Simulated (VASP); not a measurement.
# IrPd3 (I4/mmm) in VASP: settings compared

One crystal, IrPd3, is run at these levels: PBEsol, LDA; tasks: single point.

Everything below comes from runs of VASP 6.6.1. Logs are shortened: lines on timing, memory, paths and dates and some standing lists are left out, and cuts for length are marked.

## Step 1: The crystal as given

Symmetry: I4/mmm, No. 139, tetragonal system. Conventional cell: a = 3.939 Å, b = 3.939 Å, c = 7.786 Å, α = 90.00°, β = 90.00°, γ = 90.00°. Around Ir (site symmetry 4/mmm) lie 12 Pd at 2.77 to 2.79 Å. Around Pd (site symmetry 4/mmm) lie 8 Pd at 2.77 Å and 4 Ir at 2.79 Å. Around Pd (site symmetry -4m2) lie 4 Ir at 2.77 Å and 8 Pd at 2.77 to 2.79 Å.

The cell comes from a database or a generator and needn't be the stable form of this composition.

## Step 2: Single point, PBEsol

The input, INCAR:

```
ALGO     = Fast           # electronic algorithm
EDIFF    = 1E-7           # SCF threshold, eV
ENCUT    = 520            # plane-wave cutoff, eV
GGA      = PS             # functional
ISIF     = 2              # what is computed and relaxed
ISMEAR   = -1             # smearing method
LASPH    = T              # aspherical terms in the spheres
LCHARG   = F              # write CHGCAR
LREAL    = F              # projectors in reciprocal space
LWAVE    = F              # write WAVECAR
NBANDS   = 28             # bands
NELM     = 100            # most SCF steps
PREC     = Accurate       # precision mode
SIGMA    = 0.05           # smearing width, eV
```

The input, KPOINTS:

```
k-points
0
Gamma
  10 10 10
```

The input, POSCAR:

```
IrPd3
1.0
   -1.9694630000      1.9694630000      3.8928500000
    1.9694630000     -1.9694630000      3.8928500000
    1.9694630000      1.9694630000     -3.8928500000
Ir Pd
1 3
Direct
    0.0000000000      0.0000000000      0.0000000000
    0.5000000000      0.5000000000      0.0000000000
    0.2500000000      0.7500000000      0.5000000000
    0.7500000000      0.2500000000      0.5000000000
```

Potentials or basis: VASP PAW PBE potentials, release 64 (Ir, Pd).

Command:

```sh
$ cat potpaw_PBE.64/Ir/POTCAR potpaw_PBE.64/Pd/POTCAR > POTCAR
$ mpirun -np 1 vasp_std > vasp.out
```

OUTCAR:

```text
EDIFF = 1E-7
   ENCUT = 520
   GGA = PS
   ISIF = 2
   ISMEAR = -1
   LASPH = T
   LREAL = F
   NELM = 100
   PREC = Accurate

 ion  position               nearest neighbor table
   1  0.000  0.000  0.000-   4 2.77   3 2.77   4 2.77   3 2.77   3 2.77   4 2.77   3 2.77   4 2.77
                             2 2.79   2 2.79   2 2.79   2 2.79
   2  0.500  0.500  0.000-   3 2.77   4 2.77   3 2.77   4 2.77   3 2.77   4 2.77   3 2.77   4 2.77
                             1 2.79   1 2.79   1 2.79   1 2.79
   3  0.250  0.750  0.500-   1 2.77   2 2.77   1 2.77   2 2.77   1 2.77   2 2.77   1 2.77   2 2.77
                             4 2.79   4 2.79   4 2.79   4 2.79
   4  0.750  0.250  0.500-   2 2.77   1 2.77   2 2.77   1 2.77   1 2.77   2 2.77   1 2.77   2 2.77
                             3 2.79   3 2.79   3 2.79   3 2.79

  LATTYP: Found a body centered tetragonal cell.
 ALAT       =     3.9389260000
 C/A-ratio  =     1.9766047902

  Lattice vectors:

 A1 = (  -1.9694630000,   1.9694630000,   3.8928500000)
 A2 = (   1.9694630000,  -1.9694630000,   3.8928500000)
 A3 = (   1.9694630000,   1.9694630000,  -3.8928500000)

Analysis of symmetry for initial positions (statically):
=====================================================================
 Subroutine PRICEL returns:
 Original cell was already a primitive cell.

 Routine SETGRP: Setting up the symmetry group for a
 body centered tetragonal supercell.

 Subroutine GETGRP returns: Found 16 space group operations
 (whereof 16 operations were pure point group operations)
 out of a pool of 16 trial point group operations.

The static configuration has the point symmetry D_4h.

Analysis of symmetry for dynamics (positions and initial velocities):
=====================================================================
 Subroutine PRICEL returns:
 Original cell was already a primitive cell.

 Routine SETGRP: Setting up the symmetry group for a
 body centered tetragonal supercell.

 Subroutine GETGRP returns: Found 16 space group operations
 (whereof 16 operations were pure point group operations)
 out of a pool of 16 trial point group operations.

The dynamic configuration has the point symmetry D_4h.

 Subroutine INISYM returns: Found 16 space group operations
 (whereof 16 operations are pure point group operations),
 and found     1 'primitive' translations

----------------------------------------------------------------------------------------

                                     Primitive cell

  volume of cell :      60.3981

  direct lattice vectors                    reciprocal lattice vectors
    -1.969463000  1.969463000  3.892850000     0.000000000  0.253876310  0.128440603
     1.969463000 -1.969463000  3.892850000     0.253876310  0.000000000  0.128440603
     1.969463000  1.969463000 -3.892850000     0.253876310  0.253876310  0.000000000

  length of vectors
     4.786632442  4.786632442  4.786632442     0.284517433  0.284517433  0.359035321

  position of ions in fractional coordinates (direct lattice)
     0.000000000  0.000000000  0.000000000
     0.500000000  0.500000000  0.000000000
     0.250000000  0.750000000  0.500000000
     0.750000000  0.250000000  0.500000000

  ion indices of the primitive-cell ions
   primitive index   ion index
                 1           1
                 2           2
                 3           3
                 4           4

----------------------------------------------------------------------------------------

 KPOINTS: k-points

Automatic generation of k-mesh.
 Grid dimensions read from file:
 generate k-points for:   10   10   10

 Generating k-lattice:

  Cartesian coordinates                     Fractional coordinates (reciprocal lattice)
     0.000000000  0.025387631  0.012844060     0.100000000  0.000000000  0.000000000
     0.025387631  0.000000000  0.012844060     0.000000000  0.100000000  0.000000000
     0.025387631  0.025387631  0.000000000     0.000000000  0.000000000  0.100000000

  Length of vectors
     0.028451743  0.028451743  0.035903532

  Shift w.r.t. Gamma in fractional coordinates (k-lattice)
     0.000000000  0.000000000  0.000000000

 Subroutine IBZKPT returns following result:
 ===========================================

 Found    102 irreducible k-points:

 Following reciprocal coordinates:
            Coordinates               Weight
  0.000000  0.000000  0.000000      1.000000
  0.100000 -0.000000  0.000000      8.000000
  0.200000 -0.000000  0.000000      8.000000
  0.300000  0.000000  0.000000      8.000000
  0.400000  0.000000  0.000000      8.000000
  0.500000  0.000000  0.000000      4.000000
[... 16 lines left out ...]
  0.300000  0.300000 -0.000000      8.000000
  0.400000  0.300000  0.000000     16.000000
 [... further k-points ...]
   k-points           NKPTS =    102   k-points in BZ     NKDIM =    102   number of bands    NBANDS=     28
   number of dos      NEDOS =    301   number of ions     NIONS =      4
   total plane-waves  NPLWV =  46656
   dimension x,y,z NGX =    36 NGY =   36 NGZ =   36
   dimension x,y,z NGXF=    72 NGYF=   72 NGZF=   72
   ions per type =               1   3
   NGX,Y,Z   is equivalent  to a cutoff of  12.50, 12.50, 12.50 a.u.
   NGXF,Y,Z  is equivalent  to a cutoff of  25.01, 25.01, 25.01 a.u.
 SYSTEM =  unknown system
   PREC   = accura    normal or accurate (medium, high low for compatibility)
   ISTART =      0    job   : 0-new  1-cont  2-samecut
   ICHARG =      2    charge: 1-file 2-atom 10-const
   ISPIN  =      1    spin polarized calculation?
   LNONCOLLINEAR =      F non collinear calculations
   LSORBIT =      F    spin-orbit coupling
   LASPH  =      T    aspherical Exc in radial PAW
   ENCUT  =  520.0 eV  38.22 Ry    6.18 a.u.   8.90  8.90  8.90*2*pi/ulx,y,z
   NELM   =    100;   NELMIN=  2; NELMDL= -5     # of ELM steps
   EDIFF  = 0.1E-06   stopping-criterion for ELM
   LREAL  =      F    real-space projection
   EDIFFG = 0.1E-05   stopping-criterion for IOM
   NSW    =      0    number of steps for IOM
   IBRION =     -1    ionic relax: 0-MD 1-quasi-New 2-CG
   NFREE  =      0    steps in history (QN), initial steepest desc. (CG)
   ISIF   =      2    stress and relaxation
   ISYM   =      2    0-nonsym 1-usesym 2-fastsym
   POTIM  = 0.5000    time-step for ionic-motion
   TEBEG  =    0.0;   TEEND  =   0.0 temperature during run
   PSTRESS=    0.0 pullay stress
   NELECT =      39.0000    total number of electrons
   NUPDOWN=      -1.0000    fix difference up-down
   EMIN   =  10.00;   EMAX   =-10.00  energy-range for DOS
   EFERMI =   0.00;   METHOD = LEGACY
   ISMEAR =    -1;   SIGMA  =   0.05  broadening in eV -4-tet -1-fermi 0-gaus
   EFERMI_NEDOS =   21; number of points for ismear=-14 and -15
   IALGO  =     68    algorithm
   IMIX   =      4    mixing-type and parameters
     AMIX     =   0.40;   BMIX     =  1.00
     AMIX_MAG =   1.60;   BMIX_MAG =  1.00
  volume/ion in A,a.u.               =      15.10       101.90
  Fermi-wavevector in a.u.,A,eV,Ry     =   1.414996  2.673955 27.241777  2.002214
  Thomas-Fermi vector in A             =   2.536480
   LORBIT       =      0    0 simple, 1 ext, 2 COOP (PROOUT), +10 PAW based schemes
   GGA     = PS    functional components
   LHFCALC =     F    Hartree Fock is set to
   AEXX    =    0.0000 exact exchange contribution
   IVDW    =     0    specifies the selected vdW correction
   LEPSILON=     F    determine dielectric tensor
   LRPA    =     F    only Hartree local field effects (RPA)
 non-spin polarized calculation
 RMM-DIIS sequential band-by-band and
  energy-cutoff  :      520.00
  volume of cell :       60.40
 maximum number of plane-waves:      1646
   NGX = 17   NGY = 17   NGZ = 17

 number of electron      38.9999996 magnetization

 Free energy of the ion-electron system (eV)
  ---------------------------------------------------
  ext. energy  EPLUGINS =         0.00000000
  ---------------------------------------------------
  free energy    TOTEN  =       -27.13725957 eV

  energy without entropy =      -27.07839600  energy(sigma->0) =      -27.10782779

 E-fermi :   9.3037     XC(G=0): -13.3741

 val. band max:        9.3014129632   @ k =   0.5000   0.5000   0.3000
 cond. band min:       9.3045300370   @ k =   0.4000   0.3000   0.0000
 fundamental gap:      0.0031170738
 Fermi energy:         9.3037021383

 k-point     1 :       0.0000    0.0000    0.0000
  band No.  band energies     occupation
      1       1.2179      2.00000
      2       3.5039      2.00000
      3       3.8347      2.00000
      4       4.6259      2.00000
      5       4.7144      2.00000
      6       5.5253      2.00000
[... 20 lines left out ...]
     27      18.2732      0.00000
     28      18.7511      0.00000

 k-point     2 :       0.1000   -0.0000    0.0000
  band No.  band energies     occupation
      1       1.3707      2.00000
      2       3.6004      2.00000
      3       3.9197      2.00000
      4       4.6462      2.00000
      5       4.7293      2.00000
      6       5.2590      2.00000
[... 20 lines left out ...]
     27      18.8476      0.00000
     28      19.3058      0.00000

 k-point     3 :       0.2000   -0.0000    0.0000
  band No.  band energies     occupation
      1       1.8117      2.00000
      2       3.8778      2.00000
      3       4.1691      2.00000
      4       4.5914      2.00000
      5       4.7926      2.00000
      6       5.0497      2.00000
[... 20 lines left out ...]
     27      19.7499      0.00000
     28      20.0239      0.00000

 k-point     4 :       0.3000    0.0000    0.0000
  band No.  band energies     occupation
      1       2.4831      2.00000
      2       4.2950      2.00000
      3       4.5352      2.00000
      4       4.5653      2.00000
      5       4.8686      2.00000
      6       4.9428      2.00000
[... 578 lines left out ...]
     27      17.8934      0.00000
     28      19.9854      0.00000

 k-point    23 :       0.3000    0.3000   -0.0000
  band No.  band energies     occupation
      1       3.2993      2.00000
      2       4.2112      2.00000
      3       4.3511      2.00000
      4       4.3599      2.00000
      5       5.2850      2.00000
      6       5.2924      2.00000
[... 20 lines left out ...]
     27      18.8148      0.00000
     28      21.5643      0.00000

 k-point    24 :       0.4000    0.3000    0.0000
  band No.  band energies     occupation
      1       3.4580      2.00000
      2       4.0749      2.00000
      3       4.3434      2.00000
      4       4.6395      2.00000
      5       5.3537      2.00000
      6       5.4840      2.00000
[... 20 lines left out ...]
     27      19.7564      0.00000
     28      20.3792      0.00000

 [... further k-points ...]
[... 5 lines left out ...]
  --------------------------------------------------------------------------------------
  -------------------------------------------------------------------------------------
  Total       -4.2377250     -4.2377250     -4.3598430      0.0000000      0.0000000      0.0000000
  in kB     -112.4139067   -112.4139067   -115.6533253      0.0000000      0.0000000      0.0000000
  external PRESSURE =    -113.4937129 kB  Pullay stress =       0.0000000 kB

 VOLUME and BASIS-vectors are now :
 -----------------------------------------------------------------------------
  energy-cutoff  :      520.00
  volume of cell :       60.40
      direct lattice vectors                 reciprocal lattice vectors
    -1.969463000  1.969463000  3.892850000     0.000000000  0.253876310  0.128440603
     1.969463000 -1.969463000  3.892850000     0.253876310  0.000000000  0.128440603
     1.969463000  1.969463000 -3.892850000     0.253876310  0.253876310  0.000000000

 POSITION                                       TOTAL-FORCE (eV/Angst)
 -----------------------------------------------------------------------------------
      0.00000      0.00000      0.00000        -0.000000     -0.000000      0.000000
      0.00000      0.00000      3.89285        -0.000000     -0.000000      0.000000
      1.96946      0.00000      1.94643        -0.000000     -0.000000     -0.000000
      0.00000      1.96946      1.94643         0.000000      0.000000     -0.000000
 -----------------------------------------------------------------------------------
    total drift:                               -0.000000      0.000000      0.000000

  FREE ENERGIE OF THE ION-ELECTRON SYSTEM (eV)
  ---------------------------------------------------
  free  energy   TOTEN  =       -27.1372595750 eV

  energy  without entropy=      -27.0783960006  energy(sigma->0) =      -27.10782779
```

It took 3.9 min on 1 thread of Intel Xeon Platinum 8259CL at 2.50GHz (Skylake/Cascade Lake), shared host; peak memory 0.31 GiB.

Results:

| Quantity | Value |
| --- | --- |
| Free energy | -27.1373 eV |
| Pressure | -11.3 GPa |
| Band gap on the k mesh | none (metal or under the smearing width) |

Stress tensor (GPa, compression positive):
```
-11.24   0.00   0.00
  0.00 -11.24   0.00
  0.00   0.00 -11.57
```

Levels at points of the mesh, in eV from the Fermi level:
```
           k point  band 15  band 16  band 17  band 18  band 19  band 20  band 21  band 22  band 23  band 24
(0.00, 0.00, 0.00)    -1.46    -0.88    -0.13     0.06     0.36     0.36     0.83     2.89     8.21     8.21
(0.50, 0.00, 0.00)    -1.73    -1.52    -1.37    -1.01    -0.75    -0.16     0.04     0.51     4.76     5.28
(0.50, 0.50, 0.00)    -1.74    -1.20    -0.20     0.06     0.15     0.24     0.42     0.51     1.75     2.32
(0.50, 0.50, 0.50)    -1.08    -0.71    -0.13     0.07     0.28     0.49     0.49     0.80     2.68     2.68
```

Caveat: the PAW data sets were made with another functional, which shifts forces and pressure a little. Spin-orbit coupling is left out, which matters for the levels of Ir.

## Step 3: Single point, LDA

The input, INCAR:

```
PREC = Accurate
ENCUT = 520
EDIFF = 1E-6
ISMEAR = -1
SIGMA = 0.05
LREAL = F
LASPH = T
NELM = 100
ALGO = Fast
ISIF = 2
LWAVE = F
LCHARG = F
GGA = CA
NBANDS = 28
```

The input, KPOINTS:

```
Automatic mesh
0
Gamma
  10 10 10
```

POSCAR is that of step 2.

Potentials or basis: VASP PAW LDA potentials, release 64 (Ir, Pd).

Command:

```sh
$ cat potpaw_LDA.64/Ir/POTCAR potpaw_LDA.64/Pd/POTCAR > POTCAR
$ mpirun -np 1 vasp_std > vasp.out
```

It took 3.2 min on 1 thread of Intel Xeon Platinum 8259CL at 2.50GHz (Skylake/Cascade Lake), shared host; peak memory 0.29 GiB.

Results (log left out):

| Property | Result |
| --- | --- |
| Free energy | -29.1614 eV |
| Pressure | -16.1 GPa |
| Band gap on the k mesh | none (metal or under the smearing width) |

Stress tensor (GPa, compression positive):
```
-16.01   0.00   0.00
  0.00 -16.01   0.00
  0.00   0.00 -16.30
```

Levels at points of the mesh, in eV from the Fermi level:
```tsv
k point	band 17	band 18	band 19	band 20	band 21	band 22
(0.00, 0.00, 0.00)	-0.12	0.07	0.36	0.36	0.83	2.92
(0.50, 0.00, 0.00)	-1.38	-1.00	-0.75	-0.16	0.03	0.51
(0.50, 0.50, 0.00)	-0.20	0.06	0.15	0.24	0.47	0.54
(0.50, 0.50, 0.50)	-0.12	0.08	0.28	0.49	0.49	0.80
```

Caveat: so large a pressure means that the cell lies far from this level's equilibrium, or that cutoff or potentials fall short.
